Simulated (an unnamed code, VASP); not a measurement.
## Cross-check of Ga36N37 (start site: N_i (6-fold void)) between VASP and the unnamed code

Wanted: the spread between two codes on one cell, functional and k mesh. The cell is taken from a series of runs on this material, whose earlier steps may have relaxed, scaled, displaced or heated it; both programs get it as it stands.

Program: the unnamed code. Level of theory: plane waves, with VASP 6.6.1 beside it; r2SCAN. Results are calculated unless marked as measured.

### 1. The structure

The cell holds 73 atoms: 36 Ga and 37 N. Its edges and angles: a = 9.550 Å, b = 9.550 Å, c = 10.368 Å, α = 90.0°, β = 90.0°, γ = 120.0°. It derives from GaN (GaN (P6_3mc)). Nearest the centre at fractional (0.667, 0.667, 0.094): N73 at 1.58 Å, Ga36 at 2.06 Å, N70 at 2.09 Å, Ga20 at 2.11 Å, Ga32 at 2.13 Å, N54 at 2.18 Å, Ga21 at 2.44 Å, N59 at 2.47 Å.

As a file:

```
Ga N
1.0
     9.54982    0.00000    0.00000
    -4.77491    8.27038    0.00000
     0.00000    0.00000   10.36766
Ga N
36 37
Direct
  0.21781 0.11072 0.24850
  0.10866 0.22362 0.49871
  0.22140 0.11365 0.74903
  0.10824 0.22337 0.99907
  0.21657 0.44428 0.24924
  0.11471 0.55910 0.50324
  0.22121 0.44535 0.74924
  0.10800 0.55663 0.99688
  0.21987 0.77876 0.24692
  0.11408 0.89425 0.50232
  0.22272 0.78037 0.75052
  0.10778 0.88996 0.99595
  0.55414 0.11445 0.24822
  0.44297 0.22443 0.49680
  0.55348 0.11259 0.74926
  0.44248 0.22550 0.99716
  0.52835 0.43463 0.24428
  0.44262 0.55792 0.49711
  0.55439 0.44635 0.73903
  0.44174 0.55582 0.99741
  0.55389 0.77662 0.24743
  0.44303 0.89111 0.49761
  0.55359 0.77896 0.74952
  0.44376 0.89131 0.00024
  0.88444 0.11066 0.24896
  0.77579 0.22107 0.50307
  0.88710 0.11207 0.75218
  0.77659 0.22724 0.99840
  0.90329 0.43913 0.26027
  0.77905 0.55877 0.47092
  0.88677 0.44743 0.74204
  0.76894 0.55422 0.98095
  0.90208 0.79719 0.25921
  0.77516 0.89367 0.50229
  0.88691 0.77745 0.74073
  0.77663 0.88609 0.99928
  0.22097 0.11386 0.43665
  0.10676 0.22207 0.18774
  0.21929 0.11286 0.93634
  0.10859 0.22307 0.68718
  0.22064 0.44562 0.43734
  0.11447 0.55774 0.18420
  0.21850 0.44475 0.93631
  0.11316 0.55926 0.68975
  0.22061 0.77973 0.43638
  0.11410 0.89443 0.18326
  0.22193 0.78026 0.93812
  0.11344 0.89195 0.68872
  0.55504 0.11372 0.43683
  0.43373 0.21414 0.18547
  0.55350 0.11325 0.93750
  0.44194 0.22165 0.68410
  0.54647 0.44331 0.43271
  0.42968 0.55658 0.18505
  0.54380 0.44156 0.92457
  0.44176 0.55843 0.68438
  0.55435 0.78025 0.43631
  0.44484 0.89149 0.18799
  0.55357 0.77912 0.93777
  0.44363 0.89080 0.68670
  0.88664 0.11304 0.43731
  0.77692 0.22502 0.18717
  0.88540 0.11139 0.93982
  0.77516 0.22109 0.68999
  0.89615 0.43948 0.44875
  0.82403 0.57750 0.25838
  0.88821 0.44643 0.93131
  0.77577 0.55656 0.67662
  0.89491 0.79520 0.44808
  0.77763 0.88973 0.18825
  0.88911 0.78120 0.92875
  0.77476 0.89174 0.68916
  0.71309 0.54113 0.14942
```

### 2. The unnamed code: single point, r2SCAN

The unnamed code runs on its PAW soft_1 files.

With cell and atoms fixed, the geometry can't cause a difference; cores, projectors, grids and the points listed under the comparison can.

The input, input.yaml:

```yaml
crystal:
  checkpoint: "../qm1.relax.run"
  host: checkpoint
basis:
  ecutwfc: 500
  xc_grid: 2
hamiltonian:
  xc: r2scan
  pseudopotentials: { kind: paw, paw: { folder: soft_1 } }
kpoints:
  mp_grid: { grid: [2, 2, 2], shift: [0.5, 0.5, 0.5] }
scf:
  occupations: { method: fermi_dirac, width: 0.01 }
  max_iter: 60
output:
  forces: true
  eigenvalues: true
  charged_corrections: { defect_position: [0.666667, 0.666667, 0.09375] }
checkpoint:
  read: "../qm1.relax.run"
  write: "../qm1.point_neutral.run"
  compress: false
  write_wavefunctions: false
  write_every: 100000
magnetization:
  spin_polarized: true
  initial_magnetization: 1
  spin_locking: { lock_magnetization: hard }
```

Launch:

```bash
> dft run input.yaml --threads 32 --pin off --max-ram 56524MiB --backend cuda --events-out ev --progress --plain --runs-dir out --max-vram 78GiB
```

What it wrote:

```text
Warning: This run holds its total moment fixed (magnetization.spin_locking.lock_magnetization: hard) and mixes its density by anderson or broyden (scf.mixing.algorithm, typed or taken by auto). Slabs  [...]
[...]
crystal.checkpoint: the structure is that of <dir>, a `relax` run, at its step 19: its result, under r2scan at a charge of -1 e; 73 atoms read, 0 with a starting moment; this deck's charge is 0 e; no  [...]
Engine: dft, aarch64-unknown-linux-gnu
[...]
Pseudopotential: Ga, paw, valence charge 13, recommended cutoff 500 eV (meta_gga), soft_1/Ga.paw
Pseudopotential: N, paw, valence charge 5, recommended cutoff 500 eV (meta_gga), soft_1/N.paw
Functional definition: r2SCAN
[...]
Crystal: 73 atoms, lattice volume = 818.845 Å³
Basis set: ecut = 500 eV, 20899 PW (Γ), exchange–correlation on 144×144×160 points (8 copies of the dense FFT grid, shifted against one another)
[...]
Space group: P1 (ITA 1), of the structure as read, at distance tolerance 9.4e-5 Å
[...]
k-points: 4 of 8 (time reversal used)
[...]
Functional: x = r2scan, c = r2scan; τ floored in thin density (d = 2e-4 eV/Å³)
SCF iter   1: F=—  HF=-150747.814019 eV  |F-HF|=—  |Δ(HF+E_count)|=         —  Δρ=6.08e-2 (↑5.86e-2 ↓6.08e-2)  dr2=9.51e1  dr2_τ=2.71e0  dr2_m=3.83e-1  M=1.000 μB ∫|m|=1.073 μB  β_m=1.20  ethr=3.10e-3 [...]
preconditioner: auto → Resta (q_TF=auto, 2.627 Å⁻¹)  ε∞=4.4  [insulator: Δε(μ)=0.411 eV  Ē_g=17.901 eV  σ=0.010 eV  W_gap=1.00  n_scr=236 (ndim 8)  ℏωp=33.2 eV  f_vac=0.000  D(μ)=0.00/eV (n_scr^D=0)   [...]
spin=Collinear: Resta preconditioning applied to the charge; magnetization (m = ρ↑ − ρ↓) channel mixes plain (no charge-response kernel on spin).
[...]
SCF 1 converged in 15 iterations: F = -150729.495342 eV  dr2 = 2.59e-8
[...]
SCF converged after 15 iterations
[...]
```

Wall time 5.7 s (1 × NVIDIA GB200 (shared by up to 2 runs) with 32 threads of Arm Neoverse V2, shared host); peak memory 1.7 GiB.

### 3. VASP: single point, r2SCAN

The same cell, functional, mesh and smearing now go to VASP, with its own data sets.

Lines of VASP's logs that name or quote its potential files are left out.

The input, INCAR:

```
SYSTEM = Ga36N37
PREC = Accurate
ENCUT = 580
EDIFF = 1E-06
NELM = 200
ISMEAR = -1
SIGMA = 0.01
LREAL = Auto
ALGO = Normal
METAGGA = R2SCAN
LASPH = .TRUE.
NBANDS = 378
ISPIN = 2
MAGMOM = 0 0 0 0 0 0 0 0 -0 0 0 0 -0 -0 0 -0 0 -0 -0 0 -0 -0 0 -0 0 0 0 -0 0.01 -0 0 0 0.01 0 0 -0 0 -0 0 -0 0 0.01 0 0 -0 0.01 -0 0 -0 0.02 0 -0 -0 0.01 0 0 -0 0 0 0 0 -0 0 0 0.03 0.12 0.01 -0 0.04 0 0.01 0 0.34
LORBIT = 11
LWAVE = .FALSE.
LCHARG = .FALSE.
ISIF = 2
ISYM = 0
NUPDOWN = 1
GGA_COMPAT = .FALSE.
LMIXTAU = .TRUE.
```

The input, POSCAR:

```
Ga36N37
1.0
    9.5498178172      0.0000000000      0.0000000000
   -4.7749089086      8.2703848312      0.0000000000
    0.0000000000      0.0000000000     10.3676634614
Ga N
36 37
Direct
    0.2178116405      0.1107229669      0.2485015877
    0.1086557359      0.2236240342      0.4987057279
    0.2214023501      0.1136535942      0.7490287527
    0.1082364380      0.2233700732      0.9990707396
    0.2165748908      0.4442753894      0.2492367540
    0.1147106363      0.5591041753      0.5032433216
    0.2212142190      0.4453493734      0.7492417722
    0.1079978535      0.5566318442      0.9968777072
    0.2198684379      0.7787560150      0.2469211016
    0.1140792311      0.8942455028      0.5023215420
    0.2227233315      0.7803698509      0.7505198964
    0.1077843517      0.8899625625      0.9959515112
    0.5541373267      0.1144526516      0.2482203524
    0.4429661800      0.2244348293      0.4967982790
    0.5534831569      0.1125946056      0.7492602901
    0.4424750420      0.2254999446      0.9971644694
    0.5283475961      0.4346293467      0.2442822626
    0.4426221156      0.5579228016      0.4971069971
    0.5543942939      0.4463520059      0.7390289166
    0.4417402742      0.5558158228      0.9974090366
    0.5538868336      0.7766246825      0.2474295307
    0.4430332306      0.8911139225      0.4976116182
    0.5535873339      0.7789644437      0.7495208374
    0.4437627164      0.8913079374      0.0002401847
    0.8844367997      0.1106588664      0.2489605796
    0.7757912773      0.2210726995      0.5030705212
    0.8870961121      0.1120716945      0.7521846564
    0.7765850929      0.2272358234      0.9984039827
    0.9032894744      0.4391281051      0.2602683201
    0.7790526919      0.5587718733      0.4709197784
    0.8867656289      0.4474327160      0.7420377652
    0.7689364275      0.5542196283      0.9809527290
    0.9020777083      0.7971932982      0.2592057401
    0.7751600544      0.8936744720      0.5022862883
    0.8869092668      0.7774474292      0.7407305594
    0.7766281979      0.8860933167      0.9992805575
    0.2209692361      0.1138578988      0.4366481799
    0.1067629421      0.2220677344      0.1877445302
    0.2192872757      0.1128621033      0.9363419410
    0.1085895753      0.2230681740      0.6871804091
    0.2206444461      0.4456199266      0.4373441141
    0.1144719757      0.5577377865      0.1841999424
    0.2184994398      0.4447484522      0.9363070224
    0.1131566517      0.5592592222      0.6897544038
    0.2206085369      0.7797313724      0.4363846039
    0.1141005274      0.8944319856      0.1832632118
    0.2219325331      0.7802579837      0.9381245966
    0.1134390524      0.8919467947      0.6887173654
    0.5550382036      0.1137224588      0.4368315545
    0.4337286095      0.2141370344      0.1854700673
    0.5535009877      0.1132512418      0.9375037777
    0.4419411066      0.2216484666      0.6841021932
    0.5464725173      0.4433071922      0.4327081452
    0.4296844705      0.5565841493      0.1850463701
    0.5437991335      0.4415555379      0.9245669046
    0.4417618533      0.5584282617      0.6843803406
    0.5543470712      0.7802532716      0.4363107614
    0.4448411422      0.8914922919      0.1879897673
    0.5535688690      0.7791220776      0.9377713294
    0.4436268928      0.8908028250      0.6866966901
    0.8866373854      0.1130389249      0.4373076694
    0.7769197473      0.2250195102      0.1871694312
    0.8854047036      0.1113898832      0.9398213238
    0.7751583651      0.2210949209      0.6899853492
    0.8961455368      0.4394812355      0.4487460270
    0.8240339503      0.5775013724      0.2583751897
    0.8882133466      0.4464321823      0.9313125233
    0.7757713694      0.5565593364      0.6766171675
    0.8949077364      0.7952002559      0.4480769877
    0.7776339005      0.8897310639      0.1882544130
    0.8891109000      0.7811950382      0.9287463072
    0.7747648013      0.8917418444      0.6891611353
    0.7130942384      0.5411333735      0.1494246335
```

The input, KPOINTS:

```
Points of the shifted mesh
8
Reciprocal
 0.2500000000  0.2500000000  0.2500000000 1
 0.2500000000  0.2500000000  0.7500000000 1
 0.2500000000  0.7500000000  0.2500000000 1
 0.2500000000  0.7500000000  0.7500000000 1
 0.7500000000  0.2500000000  0.2500000000 1
 0.7500000000  0.2500000000  0.7500000000 1
 0.7500000000  0.7500000000  0.2500000000 1
 0.7500000000  0.7500000000  0.7500000000 1
```

Potentials, in the order of the species: Ga_d and N (PBE family, release 64).

Launch:

```bash
> export OMP_NUM_THREADS=3
> mpirun -np 1 vasp_std
```

What it wrote:

```text
[banner, memory and clock lines left out]
running    1 mpi-ranks, on    1 nodes
[...]
Offloading initialized ...    1 GPUs detected
[...]
|                                                                             |
|               ----> ADVICE to this user running VASP <----                  |
|                                                                             |
|     You enforced a specific xc type in the INCAR file but a different       |
|     [... a line on the potential file left out ...]
|     I HOPE YOU KNOW WHAT YOU ARE DOING!                                     |
|                                                                             |

 LDA part: xc-table for (None), standard interpolation
 POSCAR, INCAR and KPOINTS ok, starting setup
[...]
entering main loop
       N       E                     dE             d eps       ncg     rms          rms(c)
DAV:   1     0.135579492877E+05    0.13558E+05   -0.24631E+05 12096   0.355E+03
DAV:   2     0.274529709010E+04   -0.10813E+05   -0.10343E+05 12096   0.103E+03
DAV:   3    -0.411568736718E+03   -0.31569E+04   -0.29758E+04 14104   0.360E+02
DAV:   4    -0.900186737954E+03   -0.48862E+03   -0.47403E+03 12784   0.139E+02
[...]
DAV:  21    -0.792565605379E+03    0.11521E-05   -0.61972E-07  7296   0.214E-02    0.113E-02
DAV:  22    -0.792565605768E+03   -0.38925E-06   -0.16242E-05 12368   0.110E-01    0.161E-02
DAV:  23    -0.792565605347E+03    0.42184E-06   -0.31519E-06 10208   0.240E-02
   1 F= -.79256561E+03 E0= -.79256561E+03  d E =-.218365E-12  mag=     1.0000
```

Hardware: 1 × NVIDIA H100 80GB HBM3 (shared with other runs) with 1 MPI rank × 3 threads of AMD EPYC 7R13 (Zen 3), shared host.

OUTCAR, selected parts (step 3):

```text
  FREE ENERGIE OF THE ION-ELECTRON SYSTEM (eV)
  ---------------------------------------------------
  free  energy   TOTEN  =      -792.5656053466 eV

  energy  without entropy=     -792.5656053466  energy(sigma->0) =     -792.56560535

 magnetization (x)
# of ion       s       p       d       tot
------------------------------------------
    1        0.000   0.002   0.001   0.003
    2       -0.000   0.000  -0.000   0.000
    3       -0.000   0.000   0.000   0.000
    4        0.000   0.000   0.000   0.000
    5        0.000   0.002   0.001   0.003
    6       -0.000   0.000   0.001   0.001
    7       -0.000   0.000   0.000   0.000
    8       -0.000  -0.000   0.000  -0.000
    9       -0.000  -0.000   0.000  -0.000
   10       -0.000   0.000   0.001   0.001
   11       -0.000   0.000   0.000   0.000
   12       -0.000   0.000   0.000  -0.000
   13       -0.000  -0.000   0.000  -0.000
[...]
--------------------------------------------------
tot          0.032   0.714   0.052   0.799

[... 1 further part left out ...]
```

The run ends at a pressure of 4.03 GPa, with forces up to 3.5 eV/Å.

### 4. Side by side

Known differences besides the potentials themselves: VASP starts from the moments at which the unnamed code ended; VASP keeps PBE cores, the unnamed code makes them for the functional; the cutoff is 500 eV in the unnamed code and 580 eV in VASP (PREC = Accurate, projectors in real space); site moments are counted in spheres of each program's own size. Total energies have different zeros and are not compared.

The two programs side by side:

```
                             quantity  unnamed  VASP  difference
total moment, fixed by the input (μB)    1.00  1.00        0.00
                   moment on N73 (μB)    0.34  0.43       -0.10
                   moment on N66 (μB)    0.12  0.15       -0.03
```

Forces on 7 of the 73 atoms, those with the largest forces and the largest differences (eV/Å; atoms numbered as in POSCAR):

| atom | unnamed code x, y, z | VASP x, y, z |
| --- | --- | --- |
| Ga17 | -1.426, -0.797, 1.091 | -1.468, -0.827, 1.133 |
| Ga29 | 1.341, -0.760, 0.081 | 1.375, -0.792, 0.091 |
| Ga30 | -0.165, -0.106, 1.051 | -0.160, -0.104, 1.071 |
| Ga32 | 0.556, 0.268, -2.094 | 0.568, 0.284, -2.134 |
| Ga33 | -0.032, 1.683, 0.273 | -0.039, 1.729, 0.280 |
| N66 | -2.239, -0.636, -2.273 | -2.228, -0.640, -2.221 |
| N73 | 2.130, 0.485, 2.823 | 2.116, 0.496, 2.778 |

The forces differ by 11 meV/Å r.m.s., which is 2.4 % of the r.m.s. force of 0.459 eV/Å (both taken over all components).

### 5. Summary of results

| Quantity | Value |
| --- | --- |
| r.m.s. force difference (single point, r2SCAN) | 2.4 % of the r.m.s. force |

In words: The r.m.s. force difference is 2.4 % of the r.m.s. force (single point, r2SCAN), within the 3 % picked in this series as the mark of a large difference. How closely two codes agree says nothing of how well the functional describes the real material.

[Lines on the potential files, build, host, timing and source positions are cut from VASP's logs without a mark.]

[Logs are printed without paths, hosts, clocks, repeated set-up lines and the standing remarks that a program may print on its own settings, such as how far it seeks lower states.]

[Hosts, paths, dates, database ids (printed as entryN), source tags and the programs' standing remarks are cut or masked in the printed files.]

[VASP runs that did not converge can be left out without a line of their own.]
